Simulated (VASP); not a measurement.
# Rb2Te: band edges, masses and strain, part 2 of 9

Wanted: where the band edges of Rb2Te lie, how heavy the carriers are and how strain moves the gap. The start is a computed cell from the Materials Project.

VASP 6.6.1, plane waves and PAW; the level of theory is named at each step.

So far, least gap on mesh and path (eV): step 3 (bands on a dense mesh) 1.66.

**4. Effective masses**

Level of this step: LDA; plane waves and PAW (Rb_sv, Te) (VASP).

Masses follow from the curvature at each edge; two step lengths test the parabola and the numerical noise.

INCAR reads:

```
SYSTEM = Rb2Te
PREC = Accurate
ENCUT = 400
EDIFF = 1E-08
NELM = 100
ISMEAR = 0
SIGMA = 0.02
LREAL = .FALSE.
ALGO = Normal
GGA = CA
NBANDS = 18
LORBIT = 11
LWAVE = .FALSE.
LCHARG = .FALSE.
KPAR = 4
```

POSCAR reads:

```
Rb2Te
1.0
    0.0000000000      4.2811040000      4.2811040000
    4.2811040000      0.0000000000      4.2811040000
    4.2811040000      4.2811040000      0.0000000000
Rb Te
2 1
Direct
    0.2500000000      0.2500000000      0.2500000000
    0.7500000000      0.7500000000      0.7500000000
    0.0000000000      0.0000000000      0.0000000000
```

KPOINTS reads:

```
Automatic mesh
0
Gamma
6 6 6
0 0 0
```

KPOINTS_OPT reads:

```
points round the band edges
26
Reciprocal
  0.5000000000   0.5000000000   0.0000000000 1
  0.0000000000   0.0000000000   0.0000000000 1
  0.5000000000   0.4945491291  -0.0054508709 1
  0.5000000000   0.5054508709   0.0054508709 1
  0.4945491291   0.5000000000  -0.0054508709 1
  0.5054508709   0.5000000000   0.0054508709 1
  0.4945491291   0.4945491291   0.0000000000 1
  0.5054508709   0.5054508709   0.0000000000 1
  0.5000000000   0.4795592341  -0.0204407659 1
  0.5000000000   0.5204407659   0.0204407659 1
  0.4795592341   0.5000000000  -0.0204407659 1
  0.5204407659   0.5000000000   0.0204407659 1
  0.4795592341   0.4795592341   0.0000000000 1
  0.5204407659   0.5204407659   0.0000000000 1
 -0.0000000000  -0.0054508709  -0.0054508709 1
  0.0000000000   0.0054508709   0.0054508709 1
 -0.0054508709   0.0000000000  -0.0054508709 1
  0.0054508709   0.0000000000   0.0054508709 1
 -0.0054508709  -0.0054508709   0.0000000000 1
  0.0054508709   0.0054508709   0.0000000000 1
 -0.0000000000  -0.0204407659  -0.0204407659 1
  0.0000000000   0.0204407659   0.0204407659 1
 -0.0204407659   0.0000000000  -0.0204407659 1
  0.0204407659   0.0000000000   0.0204407659 1
 -0.0204407659  -0.0204407659   0.0000000000 1
  0.0204407659   0.0204407659   0.0000000000 1
```

PAW data sets: Rb_sv and Te (LDA family, release 64).

On the command line:

```console
$ mpirun -np 4 vasp_std
```

Output:

```text
[... set-up lines as in an earlier step ...]
 entering main loop
       N       E                     dE             d eps       ncg     rms          rms(c)
[... 13 cycles as in an earlier step ...]
DAV:  14    -0.891562808634E+01    0.18334E-05   -0.91731E-06   814   0.114E-02    0.698E-03
DAV:  15    -0.891562831748E+01   -0.23115E-06   -0.62250E-07   670   0.380E-03    0.182E-03
DAV:  16    -0.891562829977E+01    0.17716E-07   -0.13535E-07   770   0.127E-03    0.746E-04
DAV:  17    -0.891562830086E+01   -0.10878E-08   -0.97269E-09   554   0.420E-04
   1 F= -.89156283E+01 E0= -.89156283E+01  d E =-.171873E-28
 Start KPOINTS_OPT (optional k-point list driver)
k-point batch [1-16\26]
       N       E                     dE             ncg
DAV:   1    -0.210466623446E+04   -0.90654E+04      576
DAV:   2    -0.392045500349E+04   -0.18158E+04      630
DAV:   3    -0.410347969942E+04   -0.18302E+03      934
DAV:   4    -0.411214406570E+04   -0.86644E+01      896
DAV:   5    -0.411232920867E+04   -0.18514E+00      916
DAV:   6    -0.411233395544E+04   -0.47468E-02      876
DAV:   7    -0.411233400355E+04   -0.48105E-04      938
DAV:   8    -0.411233400447E+04   -0.92109E-06      944
DAV:   9    -0.411233400448E+04   -0.13208E-07      750
DAV:  10    -0.411233400448E+04   -0.10095E-08      752
k-point batch [17-26\26]
       N       E                     dE             ncg
DAV:   1     0.755118207404E+03   -0.17035E+04      360
DAV:   2    -0.405075668395E+03   -0.11602E+04      394
DAV:   3    -0.513973866077E+03   -0.10890E+03      540
DAV:   4    -0.523407486393E+03   -0.94336E+01      502
DAV:   5    -0.523536268379E+03   -0.12878E+00      568
DAV:   6    -0.523537334699E+03   -0.10663E-02      562
DAV:   7    -0.523537356105E+03   -0.21407E-04      600
DAV:   8    -0.523537356626E+03   -0.52096E-06      584
DAV:   9    -0.523537356647E+03   -0.20981E-07      576
DAV:  10    -0.523537356647E+03   -0.93905E-10      448
```

The job ended after 9.6 s (4 MPI ranks of Intel Xeon 6975P-C (Granite Rapids), shared host; peak memory 0.85 GiB).

Parts of OUTCAR (step 4):

```text
The static configuration has the point symmetry O_h .

 Found     16 irreducible k-points:

   NELECT =      24.0000    total number of electrons

 E-fermi :  -0.1633

 k-point     1 :       0.0000    0.0000    0.0000
  band No.  band energies     occupation
    ...
      8     -10.6968      2.00000
      9      -8.9125      2.00000
     10      -0.5215      2.00000
     11      -0.5215      2.00000
     12      -0.5215      2.00000
     13       1.3459      0.00000
     14       3.9223      0.00000
     15       3.9223      0.00000
     16       5.8862      0.00000
     17       5.8862      0.00000
    ...

 k-point     2 :       0.1667    0.0000    0.0000
  band No.  band energies     occupation
    ...
      8     -10.7107      2.00000
      9      -8.8589      2.00000
     10      -0.7020      2.00000
     11      -0.4904      2.00000
     12      -0.4904      2.00000
     13       1.8561      0.00000
     14       3.9626      0.00000
     15       3.9626      0.00000
     16       5.2847      0.00000
     17       5.6463      0.00000
    ...

  Total       -1.2086609     -1.2086609     -1.2086609      0.0000000      0.0000000      0.0000000
  in kB      -12.3400729    -12.3400729    -12.3400729      0.0000000      0.0000000      0.0000000
  external PRESSURE =     -12.3400729 kB  Pullay stress =       0.0000000 kB

 POSITION                                       TOTAL-FORCE (eV/Angst)
 -----------------------------------------------------------------------------------
      2.14055      2.14055      2.14055         0.000000     -0.000000      0.000000
      6.42166      6.42166      6.42166        -0.000000      0.000000     -0.000000
      0.00000      0.00000      0.00000        -0.000000      0.000000     -0.000000
 -----------------------------------------------------------------------------------
    total drift:                                0.000000     -0.000000      0.000000

  FREE ENERGIE OF THE ION-ELECTRON SYSTEM (eV)
  ---------------------------------------------------
  free  energy   TOTEN  =        -8.9156283009 eV

  energy  without entropy=       -8.9156283009  energy(sigma->0) =       -8.91562830

[... 9 parts as in an earlier step ...]

[... 5 further parts left out ...]
```

Numbers from this step:

| Item | Value |
| --- | --- |
| SCF cycles | 17 |
| bands | 18 |
| irreducible k-points | 16 |
| Fermi energy | -0.1633 eV |

Central differences; holes have negative curvature. Effective masses along the Cartesian axes:

| edge | band from the gap | direction | step (Å⁻¹) | mass (electron masses) |
| --- | --- | --- | --- | --- |
| VBM | -1 | x | 0.008 | -20.88 |
| VBM | -2 | x | 0.008 | -0.9126 |
| VBM | -1 | y | 0.008 | -20.88 |
| VBM | -2 | y | 0.008 | -0.9126 |
| VBM | -1 | z | 0.008 | -4.306 |
| VBM | -2 | z | 0.008 | -4.306 |
| VBM | -1 | x | 0.03 | -21 |
| VBM | -2 | x | 0.03 | -0.9144 |
| VBM | -1 | y | 0.03 | -21 |
| VBM | -2 | y | 0.03 | -0.9144 |
| VBM | -1 | z | 0.03 | -4.308 |
| VBM | -2 | z | 0.03 | -4.308 |
| CBM | 1 | x | 0.008 | 0.2797 |
| CBM | 1 | y | 0.008 | 0.2797 |
| CBM | 1 | z | 0.008 | 0.2797 |
| CBM | 1 | x | 0.03 | 0.2809 |
| CBM | 1 | y | 0.03 | 0.2809 |
| CBM | 1 | z | 0.03 | 0.2809 |

The run ends at a pressure of -1.23 GPa.

**5. Bands with spin-orbit coupling**

This step: LDA, spin-orbit coupling; plane waves and PAW (Rb_sv, Te) (VASP 6.6.1).

Spin-orbit coupling can split and shift the band edges, more so for heavy elements, so the bands are solved again with spinors.

INCAR reads:

```
SYSTEM = Rb2Te
PREC = Accurate
ENCUT = 400
EDIFF = 1E-06
NELM = 100
ISMEAR = 0
SIGMA = 0.02
LREAL = .FALSE.
ALGO = Normal
GGA = CA
LNONCOLLINEAR = .TRUE.
MAGMOM = 0 0 0 0 0 0 0 0 0
NBANDS = 36
GGA_COMPAT = .FALSE.
LASPH = .TRUE.
LSORBIT = .TRUE.
LORBIT = 11
LWAVE = .FALSE.
LCHARG = .FALSE.
KPAR = 4
ISIF = 2
```

POSCAR is that of step 4.

KPOINTS is that of step 4.

KPOINTS_OPT reads:

```
Line mode
16
Line-mode
Reciprocal
  0.00000000   0.00000000   0.00000000 GAMMA
  0.50000000   0.00000000   0.50000000 X

  0.50000000   0.00000000   0.50000000 X
  0.50000000   0.25000000   0.75000000 W

  0.50000000   0.25000000   0.75000000 W
  0.37500000   0.37500000   0.75000000 K

  0.37500000   0.37500000   0.75000000 K
  0.00000000   0.00000000   0.00000000 GAMMA

  0.00000000   0.00000000   0.00000000 GAMMA
  0.50000000   0.50000000   0.50000000 L

  0.50000000   0.50000000   0.50000000 L
  0.62500000   0.25000000   0.62500000 U

  0.62500000   0.25000000   0.62500000 U
  0.50000000   0.25000000   0.75000000 W

  0.50000000   0.25000000   0.75000000 W
  0.50000000   0.50000000   0.50000000 L

  0.50000000   0.50000000   0.50000000 L
  0.37500000   0.37500000   0.75000000 K

  0.62500000   0.25000000   0.62500000 U
  0.50000000   0.00000000   0.50000000 X
```

On the command line:

```console
$ mpirun -np 4 vasp_ncl
```

Output:

```text
[... set-up lines as in an earlier step ...]
 entering main loop
       N       E                     dE             d eps       ncg     rms          rms(c)
DAV:   1     0.136263002357E+03    0.13626E+03   -0.80933E+03  1152   0.870E+02
DAV:   2     0.408355763990E+01   -0.13218E+03   -0.12608E+03  1388   0.204E+02
DAV:   3    -0.946830986959E+01   -0.13552E+02   -0.13502E+02  1708   0.610E+01
DAV:   4    -0.990940135918E+01   -0.44109E+00   -0.44015E+00  1676   0.116E+01
DAV:   5    -0.992563482533E+01   -0.16233E-01   -0.16232E-01  1604   0.179E+00    0.521E+00
DAV:   6    -0.919440196117E+01    0.73123E+00   -0.92054E-01  1344   0.450E+00    0.356E+00
DAV:   7    -0.907145180071E+01    0.12295E+00   -0.61759E-01  1396   0.283E+00    0.260E+00
DAV:   8    -0.907503221133E+01   -0.35804E-02   -0.10119E-01  1548   0.109E+00    0.116E+00
DAV:   9    -0.907398283780E+01    0.10494E-02   -0.29390E-02  1296   0.712E-01    0.278E-01
DAV:  10    -0.907306734566E+01    0.91549E-03   -0.52760E-03  1412   0.290E-01    0.207E-01
DAV:  11    -0.907354023517E+01   -0.47289E-03   -0.46788E-04  1360   0.761E-02    0.112E-01
DAV:  12    -0.907404449991E+01   -0.50426E-03   -0.27478E-04  1228   0.599E-02    0.354E-02
DAV:  13    -0.907406600678E+01   -0.21507E-04   -0.29097E-05  1432   0.150E-02    0.277E-02
DAV:  14    -0.907407956303E+01   -0.13556E-04   -0.13424E-05  1244   0.168E-02    0.793E-03
DAV:  15    -0.907408028382E+01   -0.72079E-06   -0.36183E-06  1088   0.715E-03
   1 F= -.90740803E+01 E0= -.90740803E+01  d E =-.112103E-18  mag=    -0.0000    -0.0000    -0.0000
 Start KPOINTS_OPT (optional k-point list driver)
k-point batch [1-16\160]
       N       E                     dE             ncg
DAV:   1    -0.185146779248E+04   -0.52107E+04     1152
DAV:   2    -0.391520813282E+04   -0.20637E+04     1420
DAV:   3    -0.410744494371E+04   -0.19224E+03     1588
DAV:   4    -0.411579864588E+04   -0.83537E+01     1776
DAV:   5    -0.411602026448E+04   -0.22162E+00     1552
DAV:   6    -0.411602597682E+04   -0.57123E-02     1772
DAV:   7    -0.411602608426E+04   -0.10744E-03     1608
DAV:   8    -0.411602608826E+04   -0.40012E-05     1484
DAV:   9    -0.411602608834E+04   -0.86285E-07     1072
[...]
k-point batch [145-160\160]
       N       E                     dE             ncg
DAV:   1    -0.187495176659E+04   -0.97607E+04     1152
DAV:   2    -0.389637468754E+04   -0.20214E+04     1384
DAV:   3    -0.410823636583E+04   -0.21186E+03     1656
DAV:   4    -0.411648518976E+04   -0.82488E+01     1752
DAV:   5    -0.411676377685E+04   -0.27859E+00     1584
DAV:   6    -0.411676789753E+04   -0.41207E-02     1760
DAV:   7    -0.411676798495E+04   -0.87414E-04     1640
DAV:   8    -0.411676798718E+04   -0.22324E-05     1432
DAV:   9    -0.411676798728E+04   -0.10263E-06     1048
```

Wall time 2.3 min (4 MPI ranks); peak memory 1.9 GiB; 9.3 min of CPU time.

Parts of OUTCAR (step 5):

```text
   k-points           NKPTS =     16   k-points in BZ     NKDIM =     16   number of bands    NBANDS=     36

   NELECT =      24.0000    total number of electrons

 E-fermi :  -0.0141

 k-point     1 :       0.0000    0.0000    0.0000
  band No.  band energies     occupation
    ...
     20      -0.9488      1.00000
     21      -0.3304      1.00000
     22      -0.3304      1.00000
     23      -0.3304      1.00000
     24      -0.3304      1.00000
     25       1.3435      0.00000
     26       1.3435      0.00000
     27       3.9197      0.00000
     28       3.9197      0.00000
     29       3.9197      0.00000
    ...

  Total       -1.1989536     -1.1989536     -1.1989536      0.0000000      0.0000000      0.0000000
  in kB      -12.2409642    -12.2409642    -12.2409642      0.0000000      0.0000000      0.0000000
  external PRESSURE =     -12.2409642 kB  Pullay stress =       0.0000000 kB

 POSITION                                       TOTAL-FORCE (eV/Angst)
 -----------------------------------------------------------------------------------
      2.14055      2.14055      2.14055        -0.000000      0.000000      0.000000
      6.42166      6.42166      6.42166         0.000000     -0.000000     -0.000000
      0.00000      0.00000      0.00000        -0.000000      0.000000     -0.000000
 -----------------------------------------------------------------------------------
    total drift:                                0.000000      0.000000      0.000000

  FREE ENERGIE OF THE ION-ELECTRON SYSTEM (eV)
  ---------------------------------------------------
  free  energy   TOTEN  =        -9.0740802838 eV

  energy  without entropy=       -9.0740802838  energy(sigma->0) =       -9.07408028

 Spin-Orbit-Coupling matrix elements
 Ion:    1  E_soc:     -0.0581851
 Ion:    2  E_soc:     -0.0581851
 Ion:    3  E_soc:     -0.2028683

 magnetization (x)
# of ion       s       p       d       tot
------------------------------------------
    1       -0.000   0.000   0.000  -0.000
    2       -0.000  -0.000   0.000  -0.000
    3        0.000  -0.000  -0.000   0.000
--------------------------------------------------
tot         -0.000  -0.000  -0.000  -0.000

 magnetization (y)
# of ion       s       p       d       tot
------------------------------------------
    1        0.000   0.000   0.000   0.000
    2        0.000   0.000   0.000   0.000
    3        0.000  -0.000  -0.000   0.000
--------------------------------------------------
tot          0.000   0.000  -0.000   0.000

 magnetization (z)
# of ion       s       p       d       tot
------------------------------------------
    1       -0.000   0.000   0.000  -0.000
    2       -0.000   0.000   0.000  -0.000
    3        0.000   0.000   0.000   0.000
--------------------------------------------------
tot         -0.000   0.000   0.000  -0.000

[... 7 parts as in an earlier step ...]

[... 9 further parts left out ...]
```

LASPH is switched on together with spin-orbit coupling, so the change from the scalar run holds both.

Numbers from this step:

- SCF cycles: 15
- bands: 36
- free energy (TOTEN): -9.074 eV
- Fermi energy: -0.0141 eV
- pressure: -1.224 GPa
- least gap on mesh and path: 1.475 eV
- least direct gap on mesh and path: 1.673 eV
- valence top at k: 0.5, 0, 0.5

The spin moment in the PAW sphere vanishes on all atoms.

On-site spin-orbit energy by atom:

| atom | on-site spin-orbit energy (eV) |
| --- | --- |
| Rb1 | -0.058 |
| Rb2 | -0.058 |
| Te3 | -0.203 |

Electronic bands along the path, in eV, zero at the valence-band top; v1 is the highest filled band, c1 the lowest empty one:

| point | v4 | v3 | v2 | v1 | c1 | c2 | c3 | c4 |
| --- | --- | --- | --- | --- | --- | --- | --- | --- |
| Γ | -0.20 | -0.20 | -0.20 | -0.20 | 1.48 | 1.48 | 4.05 | 4.05 |
| 0.53 of the way | -0.36 | -0.36 | -0.09 | -0.09 | 2.83 | 2.83 | 3.64 | 3.64 |
| X | -0.31 | -0.31 | 0.00 | 0.00 | 2.65 | 2.65 | 3.58 | 3.58 |
| 0.47 of the way | -0.35 | -0.35 | -0.05 | -0.05 | 2.72 | 2.72 | 3.73 | 3.73 |
| W | -0.44 | -0.44 | -0.11 | -0.11 | 2.82 | 2.82 | 4.15 | 4.15 |
| 0.53 of the way | -0.41 | -0.41 | -0.10 | -0.10 | 2.83 | 2.83 | 3.92 | 3.92 |
| K | -0.39 | -0.39 | -0.09 | -0.09 | 2.83 | 2.83 | 3.83 | 3.83 |
| 0.53 of the way | -0.37 | -0.37 | -0.14 | -0.14 | 2.68 | 2.68 | 4.02 | 4.02 |
| Γ | -0.20 | -0.20 | -0.20 | -0.20 | 1.48 | 1.48 | 4.05 | 4.05 |
| 0.47 of the way | -0.36 | -0.36 | -0.14 | -0.14 | 2.35 | 2.35 | 4.13 | 4.13 |
| L | -0.37 | -0.37 | -0.06 | -0.06 | 3.37 | 3.37 | 3.76 | 3.76 |
| 0.47 of the way | -0.39 | -0.39 | -0.11 | -0.11 | 3.27 | 3.27 | 3.69 | 3.69 |
| U | -0.39 | -0.39 | -0.09 | -0.09 | 2.83 | 2.83 | 3.83 | 3.83 |
| 0.47 of the way | -0.41 | -0.41 | -0.10 | -0.10 | 2.83 | 2.83 | 3.92 | 3.92 |
| W | -0.44 | -0.44 | -0.11 | -0.11 | 2.82 | 2.82 | 4.15 | 4.15 |
| 0.47 of the way | -0.41 | -0.41 | -0.12 | -0.12 | 3.11 | 3.11 | 3.88 | 3.88 |
| L | -0.37 | -0.37 | -0.06 | -0.06 | 3.37 | 3.37 | 3.76 | 3.76 |
| 0.47 of the way | -0.39 | -0.39 | -0.11 | -0.11 | 3.27 | 3.27 | 3.69 | 3.69 |
| K | -0.39 | -0.39 | -0.09 | -0.09 | 2.83 | 2.83 | 3.83 | 3.83 |
| jump to U | -0.39 | -0.39 | -0.09 | -0.09 | 2.83 | 2.83 | 3.83 | 3.83 |
| 0.47 of the way | -0.33 | -0.33 | -0.04 | -0.04 | 2.70 | 2.70 | 3.67 | 3.67 |
| X | -0.31 | -0.31 | 0.00 | 0.00 | 2.65 | 2.65 | 3.58 | 3.58 |

Of the projections kept (Rb, Te), the largest for each band there; the rest of the weight can lie on other orbitals:

| point | v4 | v3 | v2 | v1 | c1 | c2 | c3 | c4 |
| --- | --- | --- | --- | --- | --- | --- | --- | --- |
| Γ | Te 0.92 | Te 0.92 | Te 0.92 | Te 0.92 | Te 0.52 | Te 0.52 | Rb 0.90 | Rb 0.90 |
| X | Te 0.90 | Te 0.90 | Te 0.90 | Te 0.90 | Rb 0.90 | Rb 0.90 | Rb 0.88 | Rb 0.88 |
| W | Te 0.89 | Te 0.89 | Te 0.90 | Te 0.90 | Rb 0.82 | Rb 0.82 | Rb 0.63 | Rb 0.63 |
| K | Te 0.89 | Te 0.89 | Te 0.90 | Te 0.90 | Rb 0.80 | Rb 0.80 | Rb 0.71 | Rb 0.71 |
| Γ | Te 0.92 | Te 0.92 | Te 0.92 | Te 0.92 | Te 0.52 | Te 0.52 | Rb 0.90 | Rb 0.90 |
| L | Te 0.91 | Te 0.91 | Te 0.91 | Te 0.91 | Rb 0.67 | Rb 0.67 | Te 0.62 | Te 0.62 |

(Continued in part 3 of 9.)

[Lines on the potential files, build, host, timing and source positions are cut from VASP's logs without a mark.]

[Logs are printed without paths, hosts, clocks, repeated set-up lines and the standing remarks that a program may print on its own settings, such as how far it seeks lower states.]

[Hosts, paths, dates, database ids (printed as entryN), source tags and the programs' standing remarks are cut or masked in the printed files.]

[In band tables of VASP the shares of atoms and orbitals are scaled to a sum of 1 inside the atoms' spheres.]
